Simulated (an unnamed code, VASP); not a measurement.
**Al2O3 (amorphous Al2O3) in two plane-wave programs**

Wanted: the spread between two codes on one cell, functional and k mesh. The cell is taken from a series of runs on this material, whose earlier steps may have relaxed, scaled, displaced or heated it; both programs get it as it stands.

Main program and level: unnamed code; plane waves, with VASP 6.6.1 beside it; PBE.

**1. Set-up**

The cell holds 175 atoms: 70 Al and 105 O. Cell: a = 12.179 Å, b = 12.179 Å, c = 12.179 Å, α = 90.0°, β = 90.0°, γ = 90.0°. As first built, before any earlier steps moved the atoms or strained the cell (in the runner's words): 175 atoms (70 Al, 105 O) placed at random at 3 g/cm^3, melted at 5000 K for 10 ps at fixed volume with the Morse and Coulomb pair potential with partial charges (Pedone, Malavasi, Menziani, Cormack and Segre, J. Phys. Chem. B 110, 11780 (2006)). Quenched from 5000 K to 300 K at 50 K/ps and fixed volume, held 10 ps at zero pressure.

**2. VASP: single point, PBE**

A single point takes one fixed geometry, so differences don't come from the geometry; what else differs is listed under the comparison.

Lines of VASP's logs that name or quote its potential files are left out.

The input, INCAR:

```
SYSTEM = Al2O3
PREC = Accurate
ENCUT = 600
EDIFF = 1E-06
NELM = 120
ISMEAR = 0
SIGMA = 0.01
LREAL = Auto
ALGO = Normal
GGA = PE
NBANDS = 542
LORBIT = 11
LWAVE = .FALSE.
LCHARG = .FALSE.
ISIF = 2
LASPH = .TRUE.
GGA_COMPAT = .FALSE.
EFERMI = MIDGAP
```

The input, POSCAR:

```
Al2O3
1.0
   12.1790000000      0.0000000000      0.0000000000
    0.0000000000     12.1790000000      0.0000000000
    0.0000000000      0.0000000000     12.1790000000
Al O
70 105
Direct
    0.1532100000      0.6356600000      0.5017300000
    0.2613300000      0.9770200000      0.8474700000
    0.2915000000      0.3794400000      0.9280600000
    0.3487100000      0.9483200000      0.6376100000
    0.9860500000      0.3358400000      0.9612900000
    0.8327200000      0.1558900000      0.3070500000
    0.6376300000      0.5896300000      0.7308000000
    0.0559900000      0.1713800000      0.3677400000
    0.9185600000      0.9172800000      0.3818000000
    0.7580600000      0.2572200000      0.9307800000
    0.9218500000      0.2401900000      0.7419500000
    0.1188200000      0.8857400000      0.5390100000
    0.1138200000      0.2762800000      0.5788400000
    0.0674600000      0.7252500000      0.9089500000
    0.2567400000      0.2242100000      0.2683500000
    0.9068200000      0.1182700000      0.5430000000
    0.4860700000      0.3827600000      0.7891600000
    0.0365400000      0.6313400000      0.1306900000
    0.9505900000      0.1799100000      0.1079600000
    0.8327200000      0.6882200000      0.0079500000
    0.3365700000      0.1731400000      0.6800400000
    0.7810300000      0.4006900000      0.3083600000
    0.2552300000      0.0227900000      0.4051500000
    0.4283000000      0.6933100000      0.2161600000
    0.5838200000      0.5017000000      0.1832200000
    0.6683300000      0.4763100000      0.9613100000
    0.0141200000      0.0287900000      0.7300300000
    0.9727400000      0.6792400000      0.7027200000
    0.5175500000      0.5626000000      0.4180000000
    0.7713200000      0.7723300000      0.6706600000
[... 139 atom lines left out ...]
    0.0163800000      0.6554700000      0.5725800000
    0.5818900000      0.5317300000      0.8490900000
    0.4659200000      0.4318300000      0.4392600000
    0.8030000000      0.3907300000      0.8449600000
    0.3955200000      0.0253700000      0.3664200000
    0.6998000000      0.3854800000      0.4294700000
```

The input, KPOINTS:

```
Automatic mesh
0
Gamma
1 1 1
0 0 0
```

The projector-augmented-wave data sets are Al and O (PBE family, release 64).

Started as:

```
export OMP_NUM_THREADS=3
mpirun -np 1 vasp_gam
```

Numbers of over 12 decimals in the logs are rounded to 6 here.

Output:

```text
[banner, memory and clock lines left out]
running    1 mpi-ranks, on    1 nodes
[...]
Offloading initialized ...    1 GPUs detected
[...]
LDA part: xc-table for (Slater+PW92), standard interpolation
 POSCAR, INCAR and KPOINTS ok, starting setup
[...]
entering main loop
       N       E                     dE             d eps       ncg     rms          rms(c)
DAV:   1     0.780786997142E+04    0.78079E+04   -0.54036E+05  1092   0.173E+03
DAV:   2    -0.790749600709E+03   -0.85986E+04   -0.83142E+04  1346   0.389E+02
DAV:   3    -0.144867109994E+04   -0.65792E+03   -0.65335E+03  1272   0.112E+02
DAV:   4    -0.146053576952E+04   -0.11865E+02   -0.11818E+02  1280   0.164E+01
[...]
DAV:  17    -0.126840272905E+04    0.17036E-05   -0.69976E-05  1272   0.159E-02    0.908E-03
DAV:  18    -0.126840272958E+04   -0.52855E-06   -0.12944E-05  1264   0.601E-03    0.830E-03
DAV:  19    -0.126840272876E+04    0.81904E-06   -0.37139E-06  1160   0.437E-03
   1 F= -.12684027E+04 E0= -.12684027E+04  d E =0.000000E+00
```

From OUTCAR (step 2):

```text
  FREE ENERGIE OF THE ION-ELECTRON SYSTEM (eV)
  ---------------------------------------------------
  free  energy   TOTEN  =     -1268.4027287578 eV

  energy  without entropy=    -1268.4027287578  energy(sigma->0) =    -1268.40272876
```

The run ends at a pressure of 14.94 GPa, with forces up to 5.5 eV/Å.

**3. The unnamed code: single point, PBE**

The unnamed code runs on its default PAW (the set named soft_2) files.

The same cell, functional and mesh now go to the unnamed code, which takes its cutoff from its data sets.

The input, input.yaml:

```yaml
crystal:
  lattice:
    - [12.179, 0.0, 0.0]
    - [0.0, 12.179, 0.0]
    - [0.0, 0.0, 12.179]
  atoms:
    - { symbol: Al, position: [0.15321, 0.63566, 0.50173] }
    - { symbol: Al, position: [0.26133, 0.97702, 0.84747] }
    - { symbol: Al, position: [0.2915, 0.37944, 0.92806] }
    - { symbol: Al, position: [0.34871, 0.94832, 0.63761] }
    - { symbol: Al, position: [0.98605, 0.33584, 0.96129] }
    - { symbol: Al, position: [0.83272, 0.15589, 0.30705] }
    - { symbol: Al, position: [0.63763, 0.58963, 0.7308] }
    - { symbol: Al, position: [0.05599, 0.17138, 0.36774] }
    - { symbol: Al, position: [0.91856, 0.91728, 0.3818] }
    - { symbol: Al, position: [0.75806, 0.25722, 0.93078] }
    - { symbol: Al, position: [0.92185, 0.24019, 0.74195] }
    - { symbol: Al, position: [0.11882, 0.88574, 0.53901] }
    - { symbol: Al, position: [0.11382, 0.27628, 0.57884] }
    - { symbol: Al, position: [0.06746, 0.72525, 0.90895] }
    - { symbol: Al, position: [0.25674, 0.22421, 0.26835] }
    - { symbol: Al, position: [0.90682, 0.11827, 0.543] }
    - { symbol: Al, position: [0.48607, 0.38276, 0.78916] }
    - { symbol: Al, position: [0.03654, 0.63134, 0.13069] }
    - { symbol: Al, position: [0.95059, 0.17991, 0.10796] }
    - { symbol: Al, position: [0.83272, 0.68822, 0.00795] }
    - { symbol: Al, position: [0.33657, 0.17314, 0.68004] }
    - { symbol: Al, position: [0.78103, 0.40069, 0.30836] }
    - { symbol: Al, position: [0.25523, 0.02279, 0.40515] }
    - { symbol: Al, position: [0.4283, 0.69331, 0.21616] }
    - { symbol: Al, position: [0.58382, 0.5017, 0.18322] }
    - { symbol: Al, position: [0.66833, 0.47631, 0.96131] }
    - { symbol: Al, position: [0.01412, 0.02879, 0.73003] }
    - { symbol: Al, position: [0.97274, 0.67924, 0.70272] }
    - { symbol: Al, position: [0.51755, 0.5626, 0.418] }
    - { symbol: Al, position: [0.77132, 0.77233, 0.67066] }
[... 139 atom lines left out ...]
    - { symbol: O, position: [0.01638, 0.65547, 0.57258] }
    - { symbol: O, position: [0.58189, 0.53173, 0.84909] }
    - { symbol: O, position: [0.46592, 0.43183, 0.43926] }
    - { symbol: O, position: [0.803, 0.39073, 0.84496] }
    - { symbol: O, position: [0.39552, 0.02537, 0.36642] }
    - { symbol: O, position: [0.6998, 0.38548, 0.42947] }
kpoints:
  mp_grid: { grid: [1, 1, 1] }
hamiltonian:
  xc: pbe
scf:
  occupations: { method: fixed }
output:
  forces: true
  stress: true
  populations: true
  dos:
    method: { smearing: { sigma: 0.08 } }
    de: 0.1
    projected: { site_lists: { Al: [Al], O: [O] } }
  eigenvalues: true
  write_density: true
  write_potential: true
  volumetric_format: npy
```

Started as:

```
dft run input.yaml --threads 4 --pin off --max-ram 8192MiB --backend cpu --events-out ev --progress --plain --runs-dir out
```

Output:

```text
Engine: dft, aarch64-unknown-linux-gnu
Pseudopotentials: kind: paw
Pseudopotential: Al, paw, valence charge 3, recommended cutoff 420 eV (normal), Al.paw
Pseudopotential: O, paw, valence charge 6, recommended cutoff 420 eV (normal), O.paw
Functional definition: PBE
  parameter kappa = 0.804
  parameter beta = 0.066725
  exchange = pbe_x(kappa = kappa, mu = beta*pi^2/3)
  correlation = pbe_c(beta = beta)
Crystal: 175 atoms, lattice volume = 1806.487 Å³
Basis set: ecut = 420 eV, 35513 PW (Γ), exchange–correlation on 180×180×180 points (8 copies of the dense FFT grid, shifted against one another)
Bands: 595, of which v1, the nominal top of the filled ones, is band 420 counted from 1 (419 counted from 0)
Symmetry: 1 space group operations
Space group: P1 (ITA 1), of the structure as read, at distance tolerance 1.2e-4 Å
k-points: 1
Non-local potential: Al, projectors of the file, l = 0: 2, l = 1: 2, l = 2: 1
Non-local potential: O, projectors of the file, l = 0: 2, l = 1: 2, l = 2: 1
PAW form: soft (Blöchl's): semilocal exchange-correlation on the pseudo side does not see the compensation charge
PAW one-centre angular grid: Al, 110 points (default); XC on 64 Gauss nodes
PAW one-centre angular grid: O, 110 points (default); XC on 64 Gauss nodes
Initial density: superposition of atomic densities (neutral atoms: chi_scale 0, normalization atom), corrected by the library's trained network
Initial wavefunctions: pseudopotential atomic-orbital guess
Functional: x = pbe(κ = 0.804, μ = 0.219515), c = pbe(β = 0.066725)
SCF iter   1: F=—  HF=-97427.414631 eV  |F-HF|=—  |Δ(HF+E_count)|=         —  Δρ=2.64e-3  dr2=1.91e-1  ethr=1.77e-3  ⟨swp⟩=5.0  Hψ=2160  notcnv=0  defer=171
preconditioner: auto → Resta (q_TF=auto, 2.401 Å⁻¹)  ε∞=3.5  [insulator: Δε(μ)=3.777 eV  Ē_g=16.153 eV  n_scr=436 (ndim 8)  ℏωp=25.3 eV  f_vac=0.029  ε∞_Penn≈3.5]
SCF iter   2: F=—  HF=-97427.383526 eV  |F-HF|=—  |Δ(HF+E_count)|=   3.11e-2  Δρ=1.38e-3  dr2=4.58e-2  ethr=2.27e-5  ⟨swp⟩=2.0  Hψ=874  notcnv=0  defer=173
SCF iter   3: F=—  HF=-97427.384053 eV  |F-HF|=—  |Δ(HF+E_count)|=   5.28e-4  Δρ=5.91e-4  dr2=1.05e-2  ethr=5.45e-6  ⟨swp⟩=2.0  Hψ=703  notcnv=0  defer=173
SCF iter   4: F=—  HF=-97427.383103 eV  |F-HF|=—  |Δ(HF+E_count)|=   9.50e-4  Δρ=1.94e-4  dr2=6.40e-4  ethr=1.25e-6  ⟨swp⟩=2.0  Hψ=761  notcnv=0  defer=173
SCF iter   5: F=—  HF=-97427.383171 eV  |F-HF|=—  |Δ(HF+E_count)|=   6.79e-5  Δρ=1.20e-4  dr2=2.02e-4  ethr=7.62e-8  ⟨swp⟩=2.0  Hψ=786  notcnv=0  defer=171
SCF iter   6: F=—  HF=-97427.383141 eV  |F-HF|=—  |Δ(HF+E_count)|=   3.05e-5  Δρ=2.45e-5  dr2=1.06e-5  ethr=2.40e-8  ⟨swp⟩=2.0  Hψ=772  notcnv=0  defer=171
SCF iter   7: F=—  HF=-97427.386759 eV  |F-HF|=—  |Δ(HF+E_count)|=   3.62e-3  Δρ=1.15e-5  dr2=1.97e-6  ethr=1.26e-9  ⟨swp⟩=2.0  Hψ=1015  notcnv=0  defer=170
SCF iter   8: F=—  HF=-97427.386760 eV  |F-HF|=—  |Δ(HF+E_count)|=   1.33e-6  Δρ=5.50e-6  dr2=4.63e-7  ethr=2.34e-10  ⟨swp⟩=2.0  Hψ=845  notcnv=0  defer=170
SCF iter   9: F=-97427.386760 eV  HF=-97427.386760 eV  |F-HF|=8.35e-9  |Δ(HF+E_count)|=   1.16e-7  Δρ=1.70e-6  dr2=4.45e-8  ethr=1.19e-11  ⟨swp⟩=22.0  Hψ=5694  notcnv=0
SCF 1 converged in 9 iterations: F = -97427.386760 eV  dr2 = 4.45e-8
  greatest PAW one-centre occupation: 0.868 electrons in one spin orbital (limit 2), on the O atom at site 165 (counted from 0), in its partial waves of l = 0
SCF converged after 9 iterations
Free energy (F): -97427.386760 eV
Harris-Foulkes:  -97427.386760 eV  (|F-HF|=8.35e-9)
Internal energy: -97427.386760 eV  (E = F + TS)
E sigma→0 (E₀):  -97427.386760 eV
Fermi energy:    6.093945 eV
--- Per-component energies (eV) ---
  E_band       = -906.357780
  E_kinetic    = 20695.881932
  E_local      = -43563.364810  (includes V_loc(G=0)·N_el)
  E_nonlocal   = 5763.348900
  E_hartree    = 16237.295127
  E_xc         = -10705.527913
  E_vxc        = -12143.915895  (∫ρ·V_xc dr)
  E_paw        = -49429.924956  (= ΣΔE_a)
  E_vpaw       = -4133.150474  (= ΣTr[D̂ρ^β])
  E_aug_tail   = 0.267210  (compensation charges beyond the density's cutoff)
  E_ewald      = -36425.362251
  E_smearing   = -0.000000  (= −TS)
  E_closure    = 0.000000  (closes the sum)
  Σ components = -97427.386760   (vs F -97427.386760, Δ=0.00e0)
--- Forces (eV/Å), atoms counted from 1 ---
  atom   1  Al    -0.20052907    -0.77472328     1.41429801
  atom   2  Al    -0.88885351    -0.79934719     0.65365259
  atom   3  Al     1.38038640     1.84745486    -1.88290443
  atom   4  Al     0.59593053    -0.12119375     0.35376338
  atom   5  Al     0.79716423     0.79566169    -0.07723848
  atom   6  Al    -0.24496311     0.32893738     0.16579294
  atom   7  Al    -1.76350704     1.31828105    -1.90942839
  atom   8  Al    -0.50582633    -0.84276653    -0.42432162
  atom   9  Al     1.58456416     0.78139778    -0.81055523
  atom  10  Al    -0.53727155     0.82409464    -0.81298849
[...]
--- Löwdin populations: 175 sites ---
  site symbol       q [e]
     0     Al      1.6517
     1     Al      1.6340
     2     Al      1.6292
     3     Al      1.6992
     4     Al      1.6228
     5     Al      1.6528
     6     Al      1.6307
     7     Al      1.6289
     8     Al      1.6165
     9     Al      1.6741
    10     Al      1.6202
    11     Al      1.6445
    12     Al      1.6262
    13     Al      1.5907
    14     Al      1.6422
    15     Al      1.6459
    16     Al      1.6630
    17     Al      1.5693
    18     Al      1.6269
    19     Al      1.6447
    20     Al      1.6040
    21     Al      1.6170
    22     Al      1.6269
    23     Al      1.5617
[...]
167      O      6.8565
   168      O      6.8417
   169      O      6.8455
   170      O      6.8307
   171      O      6.8415
   172      O      6.8156
   173      O      6.8389
   174      O      6.8591
  spilling = 0.008511 (of n_electrons = 840.000000)
```

The job ended after 59 s (4 threads of Arm Neoverse V1, shared host; peak memory 2.9 GiB).

**4. Side by side**

Known differences besides the potentials themselves: fixed occupations in the unnamed code, narrow Gaussian smearing in VASP; the cutoff is 420 eV in the unnamed code and 600 eV in VASP (PREC = Accurate, projectors in real space). Total energies have different zeros and are not compared.

Compared:

| quantity | unnamed code | VASP | difference |
| --- | --- | --- | --- |
| pressure (GPa) | 15.14 | 14.94 | +0.20 |
| gap on the k mesh (eV) | 3.676 | 3.671 | +0.005 |

Forces on 8 of the 175 atoms, those with the largest forces and the largest differences (eV/Å; atoms numbered as in POSCAR):

| atom | unnamed code x, y, z | VASP x, y, z |
| --- | --- | --- |
| Al16 | -1.378, -0.134, -3.238 | -1.363, -0.113, -3.259 |
| Al42 | 3.717, 1.170, -0.991 | 3.760, 1.167, -0.990 |
| Al53 | 0.710, 1.080, -1.976 | 0.768, 1.063, -2.010 |
| Al57 | -1.169, -0.209, 2.999 | -1.167, -0.206, 3.007 |
| Al60 | 1.990, 2.555, 0.576 | 2.015, 2.568, 0.572 |
| O97 | 2.847, 0.391, -2.667 | 2.872, 0.403, -2.692 |
| O100 | -2.895, -1.869, 4.194 | -2.945, -1.888, 4.272 |
| O102 | -4.344, -1.395, -0.092 | -4.428, -1.418, -0.104 |

The forces differ by 18 meV/Å r.m.s., which is 1.7 % of the r.m.s. force of 1.074 eV/Å (both taken over all components). A gap on the mesh is an upper bound, since the band edges may lie between its points.

**5. What came out**

| Item | Value |
| --- | --- |
| r.m.s. force difference (single point, PBE) | 1.7 % of the r.m.s. force |

In words: The r.m.s. force difference is 1.7 % of the r.m.s. force (single point, PBE), within the 3 % picked in this series as the mark of a large difference. Such differences can come from data sets, numerical settings and the points named under the comparisons, not from the functional's error against experiment.

[Lines on the potential files, build, host, timing and source positions are cut from VASP's logs without a mark.]

[Logs are printed without paths, hosts, clocks, repeated set-up lines and the standing remarks that a program may print on its own settings, such as how far it seeks lower states.]

[Hosts, paths, dates, database ids (printed as entryN), source tags and the programs' standing remarks are cut or masked in the printed files.]

[VASP runs that did not converge can be left out without a line of their own.]
